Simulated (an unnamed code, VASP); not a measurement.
# Cross-check of B2Ru between VASP and the unnamed code, part 2 of 2

One calculation is typed for both programs; each brings its own data sets. How far apart do they land? The structure shown comes from an earlier run, which isn't shown and may have moved the atoms alone.

VASP 6.6.1 and the unnamed code.

So far: Starting point; the unnamed code: elastic constants, LDA.

## 3. VASP: elastic constants, LDA

Level of this step: LDA; plane waves and PAW (B, Ru_pv) (VASP).

The same cell, functional (in two slightly different forms), mesh and smearing now go to VASP, with its own data sets.

Lines of VASP's logs that name or quote its potential files are left out.

Contents of INCAR:

```
SYSTEM = B2Ru
PREC = Accurate
ENCUT = 500
EDIFF = 1E-08
NELM = 120
ISMEAR = 0
SIGMA = 0.1
LREAL = .FALSE.
ALGO = Normal
GGA = CA
NBANDS = 26
LASPH = .TRUE.
LORBIT = 11
LWAVE = .FALSE.
LCHARG = .FALSE.
ISIF = 3
IBRION = 6
NFREE = 2
POTIM = 0.015
NSW = 1
GGA_COMPAT = .FALSE.
KPAR = 2
```

Contents of POSCAR:

```
B2Ru
1.0
    2.8216124772      0.0000000000      0.0000000000
    0.0000000000      4.6121236683      0.0000000000
    0.0000000000      0.0000000000      3.9991057173
B Ru
4 2
Direct
    0.0000000000      0.8044193950      0.3626752186
    0.0000000000      0.1955806050      0.3626752186
    0.5000000000      0.3044193950      0.6373247814
    0.5000000000      0.6955806050      0.6373247814
    0.0000000000      0.0000000000      0.8483699362
    0.5000000000      0.5000000000      0.1516300638
```

Contents of KPOINTS:

```
Automatic mesh
0
Gamma
6 4 4
0 0 0
```

The projector-augmented-wave data sets are B and Ru_pv (LDA family, release 64).

Run with:

```
$ mpirun -np 2 vasp_std
```

Numbers of over 12 decimals in the logs are rounded to 6 here.

Log:

```text
[banner, memory and clock lines left out]
running    2 mpi-ranks, on    1 nodes
 distrk:  each k-point on    1 cores,    2 groups
 distr:  one band on    1 cores,    1 groups

 POSCAR found type information on POSCAR B Ru
 POSCAR found :  2 types and       6 ions
 LDA part: xc-table for (Slater(with rela. corr.)+CA(PZ))
 , standard interpolation
 POSCAR, INCAR and KPOINTS ok, starting setup
 FFT: planning ... GRIDC
 FFT: planning ... GRID_SOFT
 FFT: planning ... GRID
 WAVECAR not read
 entering main loop
       N       E                     dE             d eps       ncg     rms          rms(c)
DAV:   1     0.335717697494E+03    0.33572E+03   -0.21693E+04  1872   0.153E+03
DAV:   2    -0.442890358080E+02   -0.38001E+03   -0.37258E+03  1966   0.442E+02
DAV:   3    -0.595381461854E+02   -0.15249E+02   -0.14998E+02  2324   0.838E+01
DAV:   4    -0.597201400542E+02   -0.18199E+00   -0.18167E+00  2166   0.889E+00
DAV:   5    -0.597230246562E+02   -0.28846E-02   -0.28835E-02  2430   0.110E+00    0.390E+01
DAV:   6    -0.548116150087E+02    0.49114E+01   -0.51545E+01  2040   0.548E+01    0.897E+00
DAV:   7    -0.532158406196E+02    0.15958E+01   -0.13449E+01  2018   0.292E+01    0.725E+00
DAV:   8    -0.531131835844E+02    0.10266E+00   -0.41061E-01  2102   0.464E+00    0.197E+00
DAV:   9    -0.531063084807E+02    0.68751E-02   -0.35710E-02  2122   0.117E+00    0.236E-01
DAV:  10    -0.531057455952E+02    0.56289E-03   -0.36236E-03  2150   0.457E-01    0.831E-02
DAV:  11    -0.531057311773E+02    0.14418E-04   -0.29644E-04  2118   0.140E-01    0.269E-02
DAV:  12    -0.531057306542E+02    0.52312E-06   -0.24898E-05  2142   0.407E-02    0.122E-02
DAV:  13    -0.531057295798E+02    0.10743E-05   -0.40383E-06  2178   0.151E-02    0.130E-03
DAV:  14    -0.531057296001E+02   -0.20258E-07   -0.23672E-07  2284   0.323E-03    0.116E-03
DAV:  15    -0.531057295975E+02    0.26230E-08   -0.50474E-08  1896   0.170E-03
   1 F= -.53105730E+02 E0= -.53103871E+02  d E =-.371620E-02
[... from here on, the cycles between the ionic steps are left out ...]
   2 F= -.53089424E+02 E0= -.53086924E+02  d E =-.500014E-02
   3 F= -.53080039E+02 E0= -.53078620E+02  d E =-.283849E-02
  18 F= -.53103833E+02 E0= -.53101940E+02  d E =-.378698E-02
  19 F= -.53103808E+02 E0= -.53101978E+02  d E =-.366041E-02
  20 F= -.53104444E+02 E0= -.53102542E+02  d E =-.380332E-02
  21 F= -.53104444E+02 E0= -.53102542E+02  d E =-.380344E-02
  22 F= -.53103467E+02 E0= -.53101580E+02  d E =-.377486E-02
  23 F= -.53103467E+02 E0= -.53101580E+02  d E =-.377491E-02
  24 F= -.53103166E+02 E0= -.53101225E+02  d E =-.388140E-02
 Finite differences progress:
  Degree of freedom:  12/ 12
  Displacement:        1/  2
  Total:              23/ 24
 bond charge predicted
       N       E                     dE             d eps       ncg     rms          rms(c)
DAV:   1    -0.530723499617E+02    0.30816E-01   -0.65705E+00  2348   0.346E+01    0.520E-01
DAV:   2    -0.531024274182E+02   -0.30077E-01   -0.31761E-01  1926   0.444E+00    0.277E-01
DAV:   3    -0.531019534164E+02    0.47400E-03   -0.96364E-03  2236   0.981E-01    0.204E-01
DAV:   4    -0.531016216947E+02    0.33172E-03   -0.15299E-03  2206   0.384E-01    0.983E-02
DAV:   5    -0.531015581410E+02    0.63554E-04   -0.28678E-04  2076   0.164E-01    0.236E-02
DAV:   6    -0.531015561667E+02    0.19743E-05   -0.39322E-05  2106   0.486E-02    0.161E-02
DAV:   7    -0.531015552923E+02    0.87437E-06   -0.34445E-06  2160   0.148E-02    0.481E-03
DAV:   8    -0.531015552231E+02    0.69202E-07   -0.40912E-07  2356   0.566E-03    0.131E-03
DAV:   9    -0.531015552198E+02    0.33351E-08   -0.44177E-08  1788   0.175E-03
  25 F= -.53101555E+02 E0= -.53099732E+02  d E =-.364594E-02
 Finite differences progress:
  Degree of freedom:  12/ 12
  Displacement:        2/  2
  Total:              24/ 24
```

From OUTCAR (step 3):

```text
ion  position               nearest neighbor table
   1  0.000  0.804  0.363-   2 1.80   4 1.86   4 1.86   5 2.14   6 2.16   6 2.16   5 2.25
   2  0.000  0.196  0.363-   1 1.80   3 1.86   3 1.86   5 2.14   6 2.16   6 2.16   5 2.25
   3  0.500  0.304  0.637-   4 1.80   2 1.86   2 1.86   6 2.14   5 2.16   5 2.16   6 2.25
   4  0.500  0.696  0.637-   3 1.80   1 1.86   1 1.86   6 2.14   5 2.16   5 2.16   6 2.25
   5  0.000  0.000  0.848-   1 2.14   2 2.14   3 2.16   4 2.16   3 2.16   4 2.16   1 2.25   2 2.25
                             6 2.96   6 2.96   6 2.96   6 2.96
   6  0.500  0.500  0.152-   3 2.14   4 2.14   1 2.16   2 2.16   1 2.16   2 2.16   3 2.25   4 2.25
                             5 2.96   5 2.96   5 2.96   5 2.96

  LATTYP: Found a simple orthorhombic cell.
 ALAT       =     2.8216124772
 B/A-ratio  =     1.4173121751
 C/A-ratio  =     1.6345701990

 Subroutine GETGRP returns: Found  8 space group operations
 (whereof  4 operations were pure point group operations)

The static configuration has the point symmetry C_2v.
 The point group associated with its full space group is D_2h.

 Found     36 irreducible k-points:

   k-points           NKPTS =     36   k-points in BZ     NKDIM =     36   number of bands    NBANDS=     26

   dimension x,y,z NGX =    24 NGY =   36 NGZ =   30
   dimension x,y,z NGXF=    48 NGYF=   72 NGZF=   60

   ENCUT  =  500.0 eV  36.75 Ry    6.06 a.u.   5.14  8.41  7.29*2*pi/ulx,y,z

   NELECT =      40.0000    total number of electrons

 k-points in reciprocal lattice and weights: Automatic mesh
   0.00000000  0.00000000  0.00000000       0.010
   0.16666667  0.00000000  0.00000000       0.021
   0.33333333  0.00000000  0.00000000       0.021
   0.50000000  0.00000000  0.00000000       0.010
   0.00000000  0.25000000  0.00000000       0.021
   0.16666667  0.25000000  0.00000000       0.042
   0.33333333  0.25000000  0.00000000       0.042
   0.50000000  0.25000000  0.00000000       0.021
   0.00000000  0.50000000  0.00000000       0.010
[...]
0.33333333  0.50000000  0.50000000       0.021
   0.50000000  0.50000000  0.50000000       0.010

 average (electrostatic) potential at core
       1 -27.2630       2 -27.2630       3 -27.2620       4 -27.2620       5 -69.7014
       6 -69.6833

 E-fermi :  11.0608

 k-point     1 :       0.0000    0.0000    0.0000
  band No.  band energies     occupation
    ...
     16       7.7355      2.00000
     17       7.9474      2.00000
     18       8.7887      2.00000
     19       9.2851      2.00000
     20       9.8476      2.00000
     21      11.1502      0.20591
     22      13.0035      0.00000
     23      15.2395      0.00000
     24      15.3592      0.00000
     25      15.5140      0.00000
    ...

 k-point     2 :       0.1667    0.0000    0.0000
  band No.  band energies     occupation
    ...
     16       6.9325      2.00000
     17       7.5074      2.00000
     18       8.6144      2.00000
     19       9.3134      2.00000
     20      10.5750      2.00000
     21      11.4456      0.00000
     22      12.8818      0.00000
     23      14.5402      0.00000
     24      15.1156      0.00000
     25      15.9584      0.00000
    ...

 k-point     3 :       0.3333    0.0000    0.0000
  band No.  band energies     occupation
    ...
     15       6.1358      2.00000
     16       6.2356      2.00000
     17       8.0700      2.00000
     18       8.2341      2.00000
     19      10.2763      2.00000
     20      11.7977      0.00000
     21      11.9923      0.00000
     22      12.4827      0.00000
     23      13.6272      0.00000
     24      14.3004      0.00000
    ...

 Eigenvectors and eigenvalues of the dynamical matrix
 ----------------------------------------------------

   1 f  =   25.488288 THz   160.147635 2PiTHz  850.197762 cm-1   105.411040 meV
             X         Y         Z           dx          dy          dz
      0.000000  3.710082  1.450377    -0.000000    0.469427    0.156251
      0.000000  0.902042  1.450377    -0.000000   -0.469427    0.156251
      1.410806  1.404020  2.548729     0.000000   -0.469427    0.156251
      1.410806  3.208104  2.548729    -0.000000    0.469427    0.156251
      0.000000  0.000000  3.392721     0.000000   -0.000000   -0.102213
      1.410806  2.306062  0.606385     0.000000   -0.000000   -0.102213

   2 f  =   22.032794 THz   138.436130 2PiTHz  734.934914 cm-1    91.120275 meV
             X         Y         Z           dx          dy          dz
      0.000000  3.710082  1.450377     0.000000    0.440537    0.236168
      0.000000  0.902042  1.450377     0.000000   -0.440537    0.236168
      1.410806  1.404020  2.548729     0.000000    0.440537   -0.236168
      1.410806  3.208104  2.548729    -0.000000   -0.440537   -0.236168
      0.000000  0.000000  3.392721    -0.000000   -0.000000   -0.017419
      1.410806  2.306062  0.606385    -0.000000   -0.000000    0.017419

   3 f  =   21.538435 THz   135.329976 2PiTHz  718.444847 cm-1    89.075768 meV
             X         Y         Z           dx          dy          dz
      0.000000  3.710082  1.450377    -0.000000    0.117764    0.485689
      0.000000  0.902042  1.450377    -0.000000    0.117764   -0.485689
      1.410806  1.404020  2.548729     0.000000   -0.117764    0.485689
      1.410806  3.208104  2.548729     0.000000   -0.117764   -0.485689
      0.000000  0.000000  3.392721    -0.000000   -0.021822   -0.000000
      1.410806  2.306062  0.606385    -0.000000    0.021822    0.000000

   4 f  =   21.010464 THz   132.012640 2PiTHz  700.833650 cm-1    86.892259 meV
             X         Y         Z           dx          dy          dz
      0.000000  3.710082  1.450377     0.000000    0.235209   -0.434852
      0.000000  0.902042  1.450377    -0.000000   -0.235209   -0.434852
      1.410806  1.404020  2.548729     0.000000    0.235209    0.434852
      1.410806  3.208104  2.548729    -0.000000   -0.235209    0.434852
      0.000000  0.000000  3.392721    -0.000000    0.000000    0.105644
      1.410806  2.306062  0.606385     0.000000    0.000000   -0.105644

   5 f  =   20.406942 THz   128.220597 2PiTHz  680.702310 cm-1    84.396292 meV
             X         Y         Z           dx          dy          dz
      0.000000  3.710082  1.450377    -0.498834   -0.000000   -0.000000
      0.000000  0.902042  1.450377    -0.498834   -0.000000    0.000000
      1.410806  1.404020  2.548729     0.498834    0.000000   -0.000000
      1.410806  3.208104  2.548729     0.498834    0.000000    0.000000
      0.000000  0.000000  3.392721    -0.048260    0.000000    0.000000
      1.410806  2.306062  0.606385     0.048260    0.000000    0.000000

   6 f  =   20.181151 THz   126.801909 2PiTHz  673.170727 cm-1    83.462495 meV
             X         Y         Z           dx          dy          dz
      0.000000  3.710082  1.450377     0.000000   -0.228390   -0.432059
      0.000000  0.902042  1.450377    -0.000000   -0.228390    0.432059
      1.410806  1.404020  2.548729     0.000000   -0.228390    0.432059
      1.410806  3.208104  2.548729     0.000000   -0.228390   -0.432059
      0.000000  0.000000  3.392721     0.000000    0.149417    0.000000
      1.410806  2.306062  0.606385    -0.000000    0.149417    0.000000

   7 f  =   19.653510 THz   123.486647 2PiTHz  655.570539 cm-1    81.280351 meV
             X         Y         Z           dx          dy          dz
      0.000000  3.710082  1.450377     0.500000   -0.000000    0.000000
      0.000000  0.902042  1.450377    -0.500000   -0.000000   -0.000000
      1.410806  1.404020  2.548729     0.500000    0.000000   -0.000000
      1.410806  3.208104  2.548729    -0.500000    0.000000    0.000000
      0.000000  0.000000  3.392721    -0.000000    0.000000    0.000000
      1.410806  2.306062  0.606385     0.000000   -0.000000    0.000000

   8 f  =   17.612235 THz   110.660939 2PiTHz  587.480938 cm-1    72.838320 meV
             X         Y         Z           dx          dy          dz
      0.000000  3.710082  1.450377     0.000000   -0.172157    0.426073
      0.000000  0.902042  1.450377     0.000000    0.172157    0.426073
      1.410806  1.404020  2.548729     0.000000    0.172157    0.426073
      1.410806  3.208104  2.548729     0.000000   -0.172157    0.426073
      0.000000  0.000000  3.392721    -0.000000   -0.000000   -0.278652
      1.410806  2.306062  0.606385    -0.000000    0.000000   -0.278652

   9 f  =   17.014877 THz   106.907626 2PiTHz  567.555208 cm-1    70.367846 meV
             X         Y         Z           dx          dy          dz
      0.000000  3.710082  1.450377     0.000000    0.482073   -0.114772
      0.000000  0.902042  1.450377    -0.000000    0.482073    0.114772
      1.410806  1.404020  2.548729     0.000000   -0.482073   -0.114772
      1.410806  3.208104  2.548729    -0.000000   -0.482073    0.114772
      0.000000  0.000000  3.392721     0.000000    0.094163   -0.000000
      1.410806  2.306062  0.606385     0.000000   -0.094163   -0.000000

  10 f  =   14.006919 THz    88.008070 2PiTHz  467.220541 cm-1    57.927938 meV
             X         Y         Z           dx          dy          dz
      0.000000  3.710082  1.450377     0.500000   -0.000000   -0.000000
      0.000000  0.902042  1.450377    -0.500000   -0.000000   -0.000000
      1.410806  1.404020  2.548729    -0.500000   -0.000000   -0.000000
      1.410806  3.208104  2.548729     0.500000   -0.000000    0.000000
      0.000000  0.000000  3.392721    -0.000000   -0.000000    0.000000
      1.410806  2.306062  0.606385    -0.000000   -0.000000    0.000000

  11 f  =   13.418887 THz    84.313354 2PiTHz  447.605894 cm-1    55.496033 meV
             X         Y         Z           dx          dy          dz
      0.000000  3.710082  1.450377     0.453806    0.000000   -0.000000
      0.000000  0.902042  1.450377     0.453806    0.000000    0.000000
      1.410806  1.404020  2.548729     0.453806    0.000000    0.000000
      1.410806  3.208104  2.548729     0.453806    0.000000   -0.000000
      0.000000  0.000000  3.392721    -0.296851   -0.000000    0.000000
      1.410806  2.306062  0.606385    -0.296851   -0.000000    0.000000

  12 f  =   13.195293 THz    82.908472 2PiTHz  440.147604 cm-1    54.571323 meV
             X         Y         Z           dx          dy          dz
      0.000000  3.710082  1.450377     0.000000   -0.392121    0.251644
      0.000000  0.902042  1.450377     0.000000   -0.392121   -0.251644
      1.410806  1.404020  2.548729     0.000000   -0.392121   -0.251644
      1.410806  3.208104  2.548729     0.000000   -0.392121    0.251644
      0.000000  0.000000  3.392721    -0.000000    0.256580    0.000000
      1.410806  2.306062  0.606385    -0.000000    0.256580   -0.000000

  13 f  =    8.633602 THz    54.246524 2PiTHz  287.985977 cm-1    35.705694 meV
             X         Y         Z           dx          dy          dz
      0.000000  3.710082  1.450377    -0.000000   -0.024572    0.071612
      0.000000  0.902042  1.450377    -0.000000    0.024572    0.071612
      1.410806  1.404020  2.548729    -0.000000   -0.024572   -0.071612
      1.410806  3.208104  2.548729    -0.000000    0.024572   -0.071612
      0.000000  0.000000  3.392721     0.000000    0.000000    0.698953
      1.410806  2.306062  0.606385    -0.000000   -0.000000   -0.698953
    [... 43 further lines ...]
      0.000000  0.000000  3.392721     0.000000    0.641749    0.000000
      1.410806  2.306062  0.606385     0.000000    0.641749    0.000000

 ELASTIC MODULI CONTR FROM IONIC RELAXATION (kBar)
 Direction    XX          YY          ZZ          XY          YZ          ZX
 --------------------------------------------------------------------------------
 XX        -461.0301    150.9878    145.5805     -0.0000     -0.0000     -0.0000
 YY         150.9878   -239.3615   -328.7870      0.0000      0.0000      0.0000
 ZZ         145.5805   -328.7870   -642.2876      0.0000      0.0000      0.0000
 XY          -0.0000      0.0000      0.0000   -248.5267     -0.0000      0.0000
 YZ          -0.0000      0.0000      0.0000     -0.0000   -563.3896     -0.0000
 ZX          -0.0000      0.0000      0.0000      0.0000     -0.0000   -812.1710
 --------------------------------------------------------------------------------

 TOTAL ELASTIC MODULI (kBar)
 Direction    XX          YY          ZZ          XY          YZ          ZX
 --------------------------------------------------------------------------------
 XX        5278.7094   1966.2836   1389.3605     -0.0000     -0.0000     -0.0000
 YY        1966.2836   5848.8540   1694.7073      0.0000      0.0000      0.0000
 ZZ        1389.3605   1694.7073   7801.3031      0.0000      0.0000      0.0000
 XY          -0.0000      0.0000      0.0000   1967.9470     -0.0000      0.0000
 YZ          -0.0000      0.0000      0.0000     -0.0000   2466.4220     -0.0000
 ZX          -0.0000      0.0000      0.0000      0.0000     -0.0000   1042.2283
 --------------------------------------------------------------------------------

 total charge
# of ion       s       p       d       tot
------------------------------------------
    1        0.688   1.247   0.000   1.934
    2        0.688   1.247   0.000   1.934
    3        0.688   1.247   0.000   1.934
    4        0.688   1.247   0.000   1.934
    5        0.392   6.428   6.169  12.989
    6        0.392   6.428   6.169  12.989
--------------------------------------------------
tot          3.534  17.843  12.338  33.715

[... 1 further part left out ...]
```

Levels, forces or a CONTCAR printed for this step are those of its last displaced cell, not of the structure at rest.

## 4. Side by side

Known differences besides the potentials themselves: the two LDA forms differ slightly; the data sets hold 44 valence electrons in the unnamed code (on its default PAW (the set named soft_2) files) and 40 in VASP; the cutoff is 420 eV in the unnamed code and 500 eV in VASP; VASP's log shows a relativistic correction to its local exchange, the unnamed code's none; VASP takes each elastic constant from one size of strain, the unnamed code from those that its log lists. Total energies have different zeros and are not compared.

The two programs side by side:

```csv
quantity,unnamed code,VASP,difference
C11 (GPa),524.8,527.9,-0.58 %
C22 (GPa),588.4,584.9,+0.61 %
C33 (GPa),776.1,780.1,-0.52 %
C12 (GPa),192.3,196.6,-2.22 %
C13 (GPa),138.9,138.9,-0.06 %
C23 (GPa),165.6,169.5,-2.30 %
C44 (GPa),245.8,246.6,-0.33 %
C55 (GPa),104.6,104.2,+0.40 %
C66 (GPa),195.5,196.8,-0.66 %
```

## 5. Results

```
difference in C23 (elastic constants, LDA) : -2.3 %
```

What this shows: The difference in C23 is -2.3 % (elastic constants, LDA), within the 5 % picked in this series as the mark of a large difference. The data sets hold unlike numbers of valence electrons (44 in the unnamed code and 40 in VASP), so part of the differences may come from the potentials. How closely two codes agree says nothing of how well the functional describes the real material.

[Lines on the potential files, build, host, timing and source positions are cut from VASP's logs without a mark.]

[Logs are printed without paths, hosts, clocks, repeated set-up lines and the standing remarks that a program may print on its own settings, such as how far it seeks lower states.]

[Hosts, paths, dates, database ids (printed as entryN), source tags and the programs' standing remarks are cut or masked in the printed files.]

[VASP runs that did not converge can be left out without a line of their own.]
